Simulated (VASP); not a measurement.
Input of a VASP 6.6.1 run:

File POSCAR:

```
Ti3Ag
1.0
    4.0389185419      0.0000000000      0.0000000000
    0.0000000000      4.0389185419      0.0000000000
    0.0000000000      0.0000000000      4.0358707195
Ti Ag
3 1
Direct
    0.0000000000      0.5000000000      0.5000000000
    0.5000000000      0.0000000000      0.5000000000
    0.5000000000      0.5000000000      0.0000000000
    0.0000000000      0.0000000000      0.0000000000
```

File INCAR.step1:

```
ALGO = Normal ; EDIFF = 1E-4
ENCUT = 520 ; GGA = PE
ISMEAR = 0 ; LASPH = T
LCHARG = F ; LREAL = F
LWAVE = T ; NBANDS = 32
NELM = 80 ; PREC = Accurate
SIGMA = 0.1
```

The input INCAR.step2:

```
ALGO = Normal ; EDIFF = 1E-6
ENCUT = 520 ; ISIF = 2
ISMEAR = 0 ; ISTART = 1
LASPH = T ; LCHARG = F
LMIXTAU = T ; LREAL = F
LWAVE = F ; METAGGA = R2SCAN
NBANDS = 32 ; NELM = 80
PREC = Accurate ; SIGMA = 0.1
```

File KPOINTS:

```
k-points
0
Gamma
  10 10 10
```

Potentials or basis: VASP PAW PBE potentials, release 64 (Ti_sv, Ag).

Launch:

```sh
$ cat potpaw_PBE.64/Ti_sv/POTCAR potpaw_PBE.64/Ag/POTCAR > POTCAR
$ cp INCAR.step1 INCAR
$ mpirun -np 1 vasp_std > vasp.out
$ cp INCAR.step2 INCAR
$ mpirun -np 1 vasp_std > vasp.out
```

Q: Estimate the band gap on the k mesh.

A: Zero (an odd number of electrons rules out a gap without spin polarisation).

Q: Predict the pressure.

A: 4.3 GPa.

Caveat: the cell stands under pressure; the PAW data sets were made with another functional, which shifts forces and pressure a little.

The r2SCAN single point behind this (4 atoms in its input) took 6.3 min of wall time on one MPI rank of Intel Xeon 6975P-C (Granite Rapids). The host was shared with other jobs, which can slow a run.
